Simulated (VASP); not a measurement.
# Ta7P8 (a cell with a defect) in VASP: further runs, part 2 of 2

VASP 6.6.1. Earlier steps stand in the parts before.

### 3 Single point, PBE

Input file INCAR:

```
PREC = Accurate ; ENCUT = 520
EDIFF = 1E-6 ; ISMEAR = -1
SIGMA = 0.1 ; LREAL = F
LASPH = T ; NELM = 60
ALGO = Fast ; ISIF = 2
LWAVE = F ; LCHARG = F
GGA = PE ; NBANDS = 72
```

Input file KPOINTS:

```
Automatic mesh
0
Gamma
  2 2 3
```

Input file POSCAR:

```
Ta7P8
1.0
    0.0000000000      6.5991400000      0.0000000000
    6.5991400000      0.0000000000      0.0000000000
    1.6497850000      1.6497850000     -5.6429580000
Ta P
7 8
Direct
   -0.0291238637     -0.0378769739      0.1083337852
    0.2186367666      0.1392035374      0.6066653340
   -0.0286909244      0.4769087446      0.0814078361
    0.3619894792      0.5964783671      0.5897015360
    0.4752723083     -0.0382265719      0.1082816849
    0.4878024114      0.4777783779      0.0777220032
    0.8381806690      0.5884958616      0.5945256016
    0.2686687809      0.2576208261     -0.0639361484
    0.1554256251      0.4652096272      0.3737647879
    0.2699857502      0.7811429616     -0.0949213161
    0.1338400425      0.8766439533      0.4375435720
    0.7753770549      0.2490289247     -0.0847484599
    0.6368342019      0.3683807368      0.4266967785
    0.7780980392      0.7776585880     -0.0943916294
    0.6384002227      0.9019188024      0.4412572271
```

Potentials or basis: VASP PAW PBE potentials, release 64 (Ta_pv, P).

Command:

```bash
> cat potpaw_PBE.64/Ta_pv/POTCAR potpaw_PBE.64/P/POTCAR > POTCAR
> mpirun -np 1 vasp_std > vasp.out
```

OUTCAR:

```text
PREC = Accurate
   ENCUT = 520
   EDIFF = 1E-6
   ISMEAR = -1
   LREAL = F
   LASPH = T
   NELM = 60
   ISIF = 2
   GGA = PE

 ion  position               nearest neighbor table
   1  0.971  0.962  0.108-  11 2.46  12 2.50  15 2.50  14 2.51  10 2.52   8 2.56   2 2.96   7 3.21
                             3 3.25   5 3.27   5 3.33   3 3.36
   2  0.219  0.139  0.607-   9 2.34  11 2.38   8 2.44  10 2.65  13 2.93   1 2.96   4 3.13  12 3.22
                            15 3.24   6 3.40   5 3.56
   3  0.971  0.477  0.081-   9 2.40  14 2.51   8 2.55  12 2.55  13 2.55  10 2.60   6 3.20   7 3.22
                             1 3.25   4 3.29   7 3.30   1 3.36   6 3.40
   4  0.362  0.596  0.590-   9 2.44  10 2.49  15 2.52  11 2.53  13 2.53   8 2.57   2 3.13   7 3.15
                             5 3.16   6 3.20   3 3.29   6 3.32   7 3.45
   5  0.475  0.962  0.108-  15 2.49  11 2.53  12 2.54   8 2.54  14 2.55  10 2.55   4 3.16   6 3.25
                             1 3.27   1 3.33   6 3.36   2 3.56
   6  0.488  0.478  0.078-   9 2.42   8 2.51  13 2.52  14 2.55  12 2.58  10 2.62   7 3.12   3 3.20
                             4 3.20   5 3.25   4 3.32   5 3.36   3 3.40   2 3.40
   7  0.838  0.588  0.595-   9 2.44  14 2.49  12 2.49  11 2.52  13 2.54  15 2.55   6 3.12   4 3.15
                             1 3.21   3 3.22   3 3.30   4 3.45
   8  0.269  0.258  0.936-   2 2.44   6 2.51   5 2.54   3 2.55   1 2.56   4 2.57
   9  0.155  0.465  0.374-   2 2.34   3 2.40   6 2.42   7 2.44   4 2.44  11 2.84  10 2.95
  10  0.270  0.781  0.905-   4 2.49   1 2.52   5 2.55   3 2.60   6 2.62   2 2.65   9 2.95
  11  0.134  0.877  0.438-   2 2.38   1 2.46   7 2.52   4 2.53   5 2.53   9 2.84
  12  0.775  0.249  0.915-   7 2.49   1 2.50   5 2.54   3 2.55   6 2.58   2 3.22
  13  0.637  0.368  0.427-   6 2.52   4 2.53   7 2.54   3 2.55   2 2.93
  14  0.778  0.778  0.906-   7 2.49   1 2.51   3 2.51   5 2.55   6 2.55
  15  0.638  0.902  0.441-   5 2.49   1 2.50   4 2.52   7 2.55   2 3.24

  LATTYP: Found a base centered monoclinic cell.
 ALAT       =     9.3325932880
 B/A-ratio  =     1.0000000000
 C/A-ratio  =     0.6542952935
 COS(beta)  =    -0.3820904758

  Lattice vectors:

 A1 = (   0.0000000000,  -6.5991400000,   0.0000000000)
 A2 = (  -6.5991400000,   0.0000000000,   0.0000000000)
 A3 = (   1.6497850000,   1.6497850000,  -5.6429580000)

Analysis of symmetry for initial positions (statically):
=====================================================================
 Subroutine PRICEL returns:
 Original cell was already a primitive cell.

 Routine SETGRP: Setting up the symmetry group for a
 base centered monoclinic supercell.

 Subroutine GETGRP returns: Found  1 space group operations
 (whereof  1 operations were pure point group operations)
 out of a pool of  4 trial point group operations.

The static configuration has the point symmetry C_1 .

Analysis of symmetry for dynamics (positions and initial velocities):
=====================================================================
 Subroutine PRICEL returns:
 Original cell was already a primitive cell.

 Routine SETGRP: Setting up the symmetry group for a
 base centered monoclinic supercell.

 Subroutine GETGRP returns: Found  1 space group operations
 (whereof  1 operations were pure point group operations)
 out of a pool of  4 trial point group operations.

The dynamic configuration has the point symmetry C_1 .

[... 97 lines left out ...]
 SYSTEM =  unknown system
   PREC   = accura    normal or accurate (medium, high low for compatibility)
   ISTART =      0    job   : 0-new  1-cont  2-samecut
   ICHARG =      2    charge: 1-file 2-atom 10-const
   ISPIN  =      1    spin polarized calculation?
   LNONCOLLINEAR =      F non collinear calculations
   LSORBIT =      F    spin-orbit coupling
   LASPH  =      T    aspherical Exc in radial PAW
   ENCUT  =  520.0 eV  38.22 Ry    6.18 a.u.  12.27 12.27 11.35*2*pi/ulx,y,z
   NELM   =     60;   NELMIN=  2; NELMDL= -5     # of ELM steps
   EDIFF  = 0.1E-05   stopping-criterion for ELM
   LREAL  =      F    real-space projection
   EDIFFG = 0.1E-04   stopping-criterion for IOM
   NSW    =      0    number of steps for IOM
   IBRION =     -1    ionic relax: 0-MD 1-quasi-New 2-CG
   NFREE  =      0    steps in history (QN), initial steepest desc. (CG)
   ISIF   =      2    stress and relaxation
   ISYM   =      2    0-nonsym 1-usesym 2-fastsym
   POTIM  = 0.5000    time-step for ionic-motion
   TEBEG  =    0.0;   TEEND  =   0.0 temperature during run
   PSTRESS=    0.0 pullay stress
   NELECT =     117.0000    total number of electrons
   NUPDOWN=      -1.0000    fix difference up-down
   EMIN   =  10.00;   EMAX   =-10.00  energy-range for DOS
   EFERMI =   0.00;   METHOD = LEGACY
   ISMEAR =    -1;   SIGMA  =   0.10  broadening in eV -4-tet -1-fermi 0-gaus
   EFERMI_NEDOS =   21; number of points for ismear=-14 and -15
   IALGO  =     68    algorithm
   IMIX   =      4    mixing-type and parameters
     AMIX     =   0.40;   BMIX     =  1.00
     AMIX_MAG =   1.60;   BMIX_MAG =  1.00
  volume/ion in A,a.u.               =      16.38       110.56
  Fermi-wavevector in a.u.,A,eV,Ry     =   1.278330  2.415693 22.233653  1.634127
  Thomas-Fermi vector in A             =   2.410879
   LORBIT       =      0    0 simple, 1 ext, 2 COOP (PROOUT), +10 PAW based schemes
   GGA     = PE    functional components
   LHFCALC =     F    Hartree Fock is set to
   AEXX    =    0.0000 exact exchange contribution
   IVDW    =     0    specifies the selected vdW correction
   LEPSILON=     F    determine dielectric tensor
   LRPA    =     F    only Hartree local field effects (RPA)
 non-spin polarized calculation
 RMM-DIIS sequential band-by-band and
  energy-cutoff  :      520.00
  volume of cell :      245.74
 maximum number of plane-waves:      6629
 NGX is ok and might be reduce to    50
   NGX = 25   NGY = 25   NGZ = 23

 number of electron     116.9999997 magnetization

 Free energy of the ion-electron system (eV)
  ---------------------------------------------------
  ext. energy  EPLUGINS =         0.00000000
  ---------------------------------------------------
  free energy    TOTEN  =      -133.70162243 eV

  energy without entropy =     -133.47726303  energy(sigma->0) =     -133.58944273

 E-fermi :   7.4398     XC(G=0): -11.8011

 val. band max:        7.3468784790   @ k =   0.0000   0.0000   0.3333
 cond. band min:       7.4492859518   @ k =   0.0000   0.0000   0.3333
 fundamental gap:      0.1024074728
 Fermi energy:         7.4397514740

 k-point     1 :       0.0000    0.0000    0.0000
  band No.  band energies     occupation
      1     -27.6283      2.00000
      2     -27.4762      2.00000
      3     -27.4554      2.00000
      4     -27.4000      2.00000
      5     -27.3331      2.00000
      6     -27.3025      2.00000
[... 573 lines left out ...]
     69       9.9952      0.00000
     70      10.1693      0.00000
 [bands above 70 left out]

------------------------ aborting loop because EDIFF is reached ----------------------------------------

  FORCE on cell =-STRESS in cart. coord.  units (eV):
  Direction    XX          YY          ZZ          XY          YZ          ZX
  --------------------------------------------------------------------------------------
  -------------------------------------------------------------------------------------
  Total       12.9586266      5.3234269     13.1852180      2.4181043     -5.2606327     -0.0609486
  in kB       84.4866436     34.7072639     85.9639562     15.7653682    -34.2978630     -0.3973677
  external PRESSURE =      68.3859546 kB  Pullay stress =       0.0000000 kB

 VOLUME and BASIS-vectors are now :
 -----------------------------------------------------------------------------
  energy-cutoff  :      520.00
  volume of cell :      245.74
      direct lattice vectors                 reciprocal lattice vectors
     0.000000000  6.599140000  0.000000000     0.000000000  0.151534897  0.044303006
     6.599140000  0.000000000  0.000000000     0.151534897  0.000000000  0.044303006
     1.649785000  1.649785000 -5.642958000     0.000000000  0.000000000 -0.177212022

 POSITION                                       TOTAL-FORCE (eV/Angst)
 -----------------------------------------------------------------------------------
      6.52791      6.58567     -0.61132         0.096089     -0.242751      0.256774
      1.91949      2.44368     -3.42339        -0.497583      3.061413      0.686135
      3.28149      6.54411     -0.45938         0.111993     -0.353840     -0.115607
      4.90913      3.36170     -3.32766         0.311298     -0.301932      0.029045
      6.52552      3.31503     -0.61103         0.124876     -0.187163     -0.010194
      3.28115      3.34730     -0.43858         0.051097     -0.086413     -0.170645
      4.86441      6.51211     -3.35488        -0.081983     -0.269597     -0.063179
      3.24438      3.31729     -5.28217         0.429680     -0.009876     -0.370611
      3.68661      1.64231     -2.10914        -0.290701     -0.256070     -0.200847
      6.64806      3.27486     -5.10732        -0.084539     -0.169253     -0.304202
      6.50695      1.60508     -2.46904        -0.157575     -0.525993      0.126374
      3.15335      6.62679     -5.16473        -0.052018      0.009019      0.286110
      3.13495      4.90652     -2.40783        -0.064037     -0.375716     -0.270492
      6.62594      6.62884     -5.11031         0.008921     -0.222514      0.073341
      6.67987      4.94087     -2.49000         0.094483     -0.069312      0.047998
 -----------------------------------------------------------------------------------
    total drift:                               -0.000088     -0.000088     -0.000251

  FREE ENERGIE OF THE ION-ELECTRON SYSTEM (eV)
  ---------------------------------------------------
  free  energy   TOTEN  =      -133.7016224286 eV

  energy  without entropy=     -133.4772630283  energy(sigma->0) =     -133.58944273
```

Wall time 2.4 min (1 thread of Intel Xeon 6975P-C (Granite Rapids), shared host); peak memory 0.38 GiB.

What came out:

- Free energy: -133.7016 eV
- Pressure: 6.8 GPa
- Largest force: 3.177 eV/Å
- Band gap on the k mesh: none (metal or under the smearing width)

Forces on the atoms (eV/Å):
```
Ta   0.096 -0.243  0.257
Ta  -0.498  3.061  0.686
Ta   0.112 -0.354 -0.116
Ta   0.311 -0.302  0.029
Ta   0.125 -0.187 -0.010
Ta   0.051 -0.086 -0.171
Ta  -0.082 -0.270 -0.063
P    0.430 -0.010 -0.371
P   -0.291 -0.256 -0.201
P   -0.085 -0.169 -0.304
P   -0.158 -0.526  0.126
P   -0.052  0.009  0.286
P   -0.064 -0.376 -0.270
P    0.009 -0.223  0.073
P    0.094 -0.069  0.048
```

Caveat: the k mesh is coarse (spacing up to 0.50 Å⁻¹), so the values aren't converged. Spin-orbit coupling is left out, which matters for the levels of Ta.

### 4 Single point, PBE

Input file INCAR:

```
SYSTEM = Ta7P8
PREC = Accurate ; ENCUT = 520
EDIFF = 1E-7 ; ISMEAR = -1
SIGMA = 0.1 ; LREAL = .FALSE.
LASPH = .TRUE. ; NELM = 60
ALGO = Fast ; ISIF = 2
LWAVE = .FALSE. ; LCHARG = .FALSE.
GGA = PE ; NBANDS = 72
```

Input file KPOINTS:

```
regular mesh
0
G
  2 2 3
  0 0 0
```

Input file POSCAR:

```
Ta7P8
1.0
    0.0000000000      6.5991400000      0.0000000000
    6.5991400000      0.0000000000      0.0000000000
    1.6497850000      1.6497850000     -5.6429580000
Ta P
7 8
Direct
   -0.0298135448     -0.0456177254      0.1223909517
    0.0586406482      0.1530809844      0.6428353711
   -0.0196653600      0.4735042045      0.0754258671
    0.3667229305      0.5822617735      0.5914649728
    0.4753363667     -0.0444666682      0.1081060678
    0.4868345856      0.4781258751      0.0684970542
    0.8424127559      0.5928581170      0.5914639095
    0.2659544599      0.2432166486     -0.0839137913
    0.1616672853      0.4803815421      0.3634055047
    0.2743691412      0.7888276918     -0.1109480170
    0.1497837129      0.8805684818      0.4440841133
    0.7631072890      0.2478783349     -0.0697308043
    0.6504585928      0.3748905643      0.4118104370
    0.7793315293      0.7774809852     -0.0904226117
    0.6328650314      0.8970764286      0.4443173244
```

Potentials or basis: VASP PAW PBE potentials, release 64 (Ta_pv, P).

Command:

```bash
> cat potpaw_PBE.64/Ta_pv/POTCAR potpaw_PBE.64/P/POTCAR > POTCAR
> mpirun -np 1 vasp_std > vasp.out
```

OUTCAR:

```text
SYSTEM = Ta7P8
   PREC = Accurate
   ENCUT = 520
   EDIFF = 1E-7
   ISMEAR = -1
   LREAL = .FALSE.
   LASPH = .TRUE.
   NELM = 60
   ISIF = 2
   GGA = PE

 ion  position               nearest neighbor table
   1  0.970  0.954  0.122-  15 2.49  11 2.50  14 2.52   8 2.53  10 2.56  12 2.58   2 2.76   7 3.10
                             3 3.26   5 3.29   5 3.31   3 3.36
   2  0.059  0.153  0.643-   9 2.33  11 2.42  12 2.45   8 2.60   1 2.76  14 2.90  10 3.04   7 3.21
                             4 3.38
   3  0.980  0.474  0.075-   9 2.39  13 2.50  14 2.54  12 2.54   8 2.57  10 2.63   7 3.22   4 3.25
                             1 3.26   6 3.27   6 3.33   7 3.34   1 3.36
   4  0.367  0.582  0.591-   9 2.40   8 2.50  10 2.50  13 2.51  15 2.52  11 2.54   6 3.12   7 3.14
                             5 3.20   3 3.25   6 3.33   2 3.38   7 3.46
   5  0.475  0.956  0.108-  11 2.48  15 2.48  12 2.50  14 2.52  10 2.55   8 2.56   4 3.20   6 3.22
[... 805 lines left out ...]

  FORCE on cell =-STRESS in cart. coord.  units (eV):
  Direction    XX          YY          ZZ          XY          YZ          ZX
  --------------------------------------------------------------------------------------
  -------------------------------------------------------------------------------------
  Total        9.2489845      8.3398512     17.0616825     -1.2582316      2.0154565      1.3100175
  in kB       60.3008082     54.3735115    111.2374273     -8.2033201     13.1402162      8.5409500
  external PRESSURE =      75.3039156 kB  Pullay stress =       0.0000000 kB

 VOLUME and BASIS-vectors are now :
 -----------------------------------------------------------------------------
  energy-cutoff  :      520.00
  volume of cell :      245.74
      direct lattice vectors                 reciprocal lattice vectors
     0.000000000  6.599140000  0.000000000     0.000000000  0.151534897  0.044303006
     6.599140000  0.000000000  0.000000000     0.151534897  0.000000000  0.044303006
     1.649785000  1.649785000 -5.642958000     0.000000000  0.000000000 -0.177212022

 POSITION                                       TOTAL-FORCE (eV/Angst)
 -----------------------------------------------------------------------------------
      6.50002      6.60432     -0.69065         0.001804     -0.013615      0.000760
      2.07074      1.44752     -3.62749        -0.025119      0.080101      0.036396
      3.24916      6.59380     -0.42563         0.001029     -0.007653      0.005529
      4.81822      3.39585     -3.33761         0.016382     -0.014993     -0.002206
      6.48405      3.31516     -0.61004        -0.015370      0.004237      0.020022
      3.26822      3.32569     -0.38653         0.029903     -0.009394     -0.018066
      4.88814      6.53499     -3.33761        -0.009708     -0.008652     -0.008268
      3.11637      3.26642     -5.16944        -0.025439     -0.042029      0.013114
      3.76965      1.66641     -2.05068         0.004838      0.010573      0.041235
      6.67233      3.27735     -5.01688        -0.006093      0.009201      0.003152
      6.54364      1.72109     -2.50595        -0.019692     -0.017989     -0.012779
      3.17053      6.57060     -5.24947         0.028493     -0.014387     -0.033743
      3.15335      4.97187     -2.32383        -0.003044      0.017253     -0.028393
      6.63131      6.64352     -5.13271         0.001738     -0.001885     -0.007418
      6.65296      4.90939     -2.50726         0.020277      0.009232     -0.009337
 -----------------------------------------------------------------------------------
    total drift:                               -0.000143      0.000142     -0.000027

  FREE ENERGIE OF THE ION-ELECTRON SYSTEM (eV)
  ---------------------------------------------------
  free  energy   TOTEN  =      -132.8875074029 eV

  energy  without entropy=     -132.6315918880  energy(sigma->0) =     -132.75954965
```

Wall time 2.2 min (1 thread of Intel Xeon 6975P-C (Granite Rapids), shared host); peak memory 0.38 GiB.

Results:

```yaml
Free_energy: -132.8875 eV
Pressure: 7.5 GPa
Largest_force: 0.091 eV/Å
Band_gap_on_the_k_mesh: none (metal or under the smearing width)
```

Forces on the atoms (eV/Å):
```
Ta   0.002 -0.014  0.001
Ta  -0.025  0.080  0.036
Ta   0.001 -0.008  0.006
Ta   0.016 -0.015 -0.002
Ta  -0.015  0.004  0.020
Ta   0.030 -0.009 -0.018
Ta  -0.010 -0.009 -0.008
P   -0.025 -0.042  0.013
P    0.005  0.011  0.041
P   -0.006  0.009  0.003
P   -0.020 -0.018 -0.013
P    0.028 -0.014 -0.034
P   -0.003  0.017 -0.028
P    0.002 -0.002 -0.007
P    0.020  0.009 -0.009
```

Caveat: the k mesh is coarse (spacing up to 0.50 Å⁻¹), so the values aren't converged. Spin-orbit coupling is left out, which matters for the levels of Ta.
